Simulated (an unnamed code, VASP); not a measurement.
# O: VASP beside the unnamed code, part 2 of 2

Wanted: the spread between two codes on one cell, functional and k mesh. The two relaxations start from unlike cells of this crystal (the structure described is the unnamed code's start), so only their ends are compared.

VASP 6.6.1 and the unnamed code.

So far: The starting structure; VASP: relaxation of cell and atoms, PBEsol, pair 1; the unnamed code: relaxation of cell and atoms, PBEsol, pair 1; Side by side.

## 5. The unnamed code: relaxation of cell and atoms, PBEsol, pair 2

Level of this step: the unnamed code beside VASP: Kohn-Sham DFT, plane waves, PBEsol (unnamed code).

The relaxed volume is the usual yardstick between codes: in a stiff, nearly cubic crystal its relative difference is about their pressure difference at one cell divided by the bulk modulus. Its start cell is another than that of the pair before, and may be another structure of the material.

The two relaxations start from unlike cells of this crystal, so only their ends are compared.

The input, input.yaml:

```yaml
crystal:
  lattice:
    - [1.7755912592, 0.0, 0.0]
    - [0.0, 1.7755912592, 0.0]
    - [0.0, 0.0, 3.0530507]
  atoms:
    - { symbol: O, position: [0.0, 0.0, 0.0] }
kpoints:
  mp_grid: { grid: [20, 20, 12] }
hamiltonian:
  xc: pbesol
scf:
  occupations: { method: gaussian, width: 0.1 }
output:
  forces: true
  stress: true
  eigenvalues: true
  write_density: true
  write_potential: true
  elf: true
  volumetric_format: npy
relax:
  adjacent_minimum: "off"
  f_tol: 0.005
  max_steps: 80
  cell: { stress_tol: 0.05 }
```

The run is started by

```console
dft run input.yaml --threads 4 --pin off --max-ram 7168MiB --backend cpu --events-out ev --progress --plain --runs-dir out
```

Numbers of over 12 decimals in the logs are rounded to 6 here.

The program printed:

```text
[...]
Crystal: 1 atoms, lattice volume = 9.625 Å³
Basis set: ecut = 420 eV, 179 PW (Γ), exchange–correlation on 24×24×48 points (8 copies of the dense FFT grid, shifted against one another)
Bands: 7, of which v1, the nominal top of the filled ones, is band 3 counted from 1 (2 counted from 0)
Symmetry: 16 space group operations
[...]
k-points: 462 of 4800
[...]
-0.000000      -0.007011       0.000000
        0.000000       0.000000       0.049043
  P = ⅓ Tr σ = 0.0117 GPa (0.117 kbar)
--- Band table (eV; the first three rows and the last of 462) ---
[...]
--- Relaxed structure (29 steps of the walk, 29 accepted, 19 SCFs on fresh bases) ---
[...]
cell:  # Å, volume = 11.5574 Å³
    - [1.768585, 0, 0]
    - [0, 1.768585, 0]
    - [0, 0, 3.694957]
  atoms:
    - { symbol: O, position: [0.0, 0.0, 0.0] }
[key lines of the parts left out:]
SCF converged after 5 iterations
Free energy (F): -556.805911 eV
Fermi energy:    1.260232 eV
```

Wall time 30 s (4 threads of Arm Neoverse V2, shared host); peak memory 0.32 GiB.

## 6. VASP: relaxation of cell and atoms, PBEsol, pair 2

Its own start cell and the same functional, mesh and smearing now go to VASP, with its own data sets.

The input, INCAR:

```
SYSTEM = O
PREC = Accurate
ENCUT = 600
EDIFF = 1E-07
NELM = 120
ISMEAR = 0
SIGMA = 0.1
LREAL = .FALSE.
ALGO = Normal
GGA = PS
NBANDS = 9
LORBIT = 11
LWAVE = .FALSE.
LCHARG = .FALSE.
ISIF = 3
IBRION = 2
NSW = 80
EDIFFG = -0.005
LASPH = .TRUE.
GGA_COMPAT = .FALSE.
NELMIN = 4
```

The input, POSCAR:

```
O
1.0
    1.7677537004      0.0000000000      0.0000000000
    0.0000000000      1.7677537004      0.0000000000
    0.0000000000      0.0000000000      3.3439084084
O
1
Direct
    0.0000000000      0.0000000000      0.0000000000
```

The input, KPOINTS:

```
Automatic mesh
0
Gamma
20 20 12
0 0 0
```

PAW data sets: O (PBE family, release 64).

The run is started by

```console
mpirun -np 1 vasp_std
```

The program printed:

```text
[banner, memory and clock lines left out]
running    1 mpi-ranks, on    1 nodes
[...]
[... a notice as in an earlier step ...]

 LDA part: xc-table for (Slater+PW92), standard interpolation
 POSCAR, INCAR and KPOINTS ok, starting setup
[...]
entering main loop
       N       E                     dE             d eps       ncg     rms          rms(c)
DAV:   1     0.816175309656E+01    0.81618E+01   -0.37006E+03  8653   0.697E+02
DAV:   2    -0.374042089425E+01   -0.11902E+02   -0.11451E+02  9997   0.102E+02
DAV:   3    -0.384531573618E+01   -0.10489E+00   -0.10409E+00 10125   0.818E+00
DAV:   4    -0.384542135649E+01   -0.10562E-03   -0.10562E-03  9929   0.287E-01
[...]
DAV:  10    -0.375116047253E+01    0.24180E-04   -0.35623E-05  9111   0.498E-02    0.216E-03
DAV:  11    -0.375116066282E+01   -0.19028E-06   -0.54759E-07  9159   0.713E-03    0.146E-03
DAV:  12    -0.375116061134E+01    0.51472E-07   -0.48435E-08  8706   0.166E-03
   1 F= -.37511606E+01 E0= -.37500054E+01  d E =-.375116E+01
[... from here on, the cycles between the ionic steps are left out ...]
   2 F= -.37511631E+01 E0= -.37500125E+01  d E =-.248655E-05
   3 F= -.37511632E+01 E0= -.37500155E+01  d E =-.263422E-05
   4 F= -.37511642E+01 E0= -.37500173E+01  d E =-.977073E-06
   7 F= -.37511788E+01 E0= -.37500493E+01  d E =-.155092E-04
   8 F= -.37511830E+01 E0= -.37500530E+01  d E =-.424972E-05
   9 F= -.37511932E+01 E0= -.37500620E+01  d E =-.144543E-04
  10 F= -.37512027E+01 E0= -.37500691E+01  d E =-.239177E-04
  11 F= -.37512029E+01 E0= -.37500689E+01  d E =-.241203E-04
  12 F= -.37512023E+01 E0= -.37500677E+01  d E =-.235501E-04
  13 F= -.37512028E+01 E0= -.37500686E+01  d E =-.240181E-04
  14 F= -.37512028E+01 E0= -.37500688E+01  d E =-.240939E-04
  15 F= -.37512063E+01 E0= -.37500745E+01  d E =-.343382E-05
  16 F= -.37512151E+01 E0= -.37500900E+01  d E =-.122213E-04
  17 F= -.37512267E+01 E0= -.37501143E+01  d E =-.238194E-04
  18 F= -.37512391E+01 E0= -.37501418E+01  d E =-.124711E-04
 trial-energy change:   -0.000012  1 .order   -0.000012   -0.000025   -0.000000
 step:   0.7043(harm=  0.7043)  dis= 0.00000  next Energy=    -3.751239 (dE=-0.125E-04)
 reached required accuracy - stopping structural energy minimisation
```

Hardware: 1 MPI rank of Intel Xeon Platinum 8488C (Sapphire Rapids), shared host.

OUTCAR, selected parts (step 6):

```text
  Total        0.0030214      0.0030214      0.0018165      0.0000000      0.0000000      0.0000000
  in kB        0.4548731      0.4548731      0.2734801      0.0000000      0.0000000      0.0000000
  external PRESSURE =       0.3944088 kB  Pullay stress =       0.0000000 kB

 POSITION                                       TOTAL-FORCE (eV/Angst)
 -----------------------------------------------------------------------------------
      0.00000      0.00000      0.00000         0.000000      0.000000      0.000000
 -----------------------------------------------------------------------------------
    total drift:                               -0.000000     -0.000000     -0.000000

  FREE ENERGIE OF THE ION-ELECTRON SYSTEM (eV)
  ---------------------------------------------------
  free  energy   TOTEN  =        -3.7512391393 eV

  energy  without entropy=       -3.7490444874  energy(sigma->0) =       -3.75014181

[... 1 part as in an earlier step ...]

[... 3 further parts left out ...]
[key lines of the parts left out:]
E-fermi :  -0.1886
```

## 7. Comparison

Compared:

```csv
quantity,unnamed code,VASP,difference
volume (Å³),11.56,10.64,+8.60 %
"edge a after relaxation, in the typed setting (Å)",1.769,1.768,+0.06 %
"edge c after relaxation, in the typed setting (Å)",3.695,3.406,+8.47 %
```

## 8. Outcome

* difference in volume (relaxation of cell and atoms, PBEsol, pair 1): 9.8 %
* difference in volume (relaxation of cell and atoms, PBEsol, pair 2): 8.6 %

The difference in volume is 9.8 % (relaxation of cell and atoms, PBEsol, pair 1), beyond the 1.2 % picked in this series as the mark of a large difference, as far as the stopping tolerances let one tell. The two walks of the relaxation of cell and atoms, PBEsol, pair 1 pair probably ended in different structures or states, so their differences don't measure the programs' agreement. What causes the difference of the relaxation of cell and atoms, PBEsol, pair 1 pair stays open here. The two walks of the relaxation of cell and atoms, PBEsol, pair 2 pair probably ended in different structures or states, so their differences don't measure the programs' agreement. What causes the difference of the relaxation of cell and atoms, PBEsol, pair 2 pair stays open here. How closely two codes agree says nothing of how well the functional describes the real material.

[Lines on the potential files, build, host, timing and source positions are cut from VASP's logs without a mark.]

[Logs are printed without paths, hosts, clocks, repeated set-up lines and the standing remarks that a program may print on its own settings, such as how far it seeks lower states.]

[Hosts, paths, dates, database ids (printed as entryN), source tags and the programs' standing remarks are cut or masked in the printed files.]

[VASP runs that did not converge can be left out without a line of their own.]
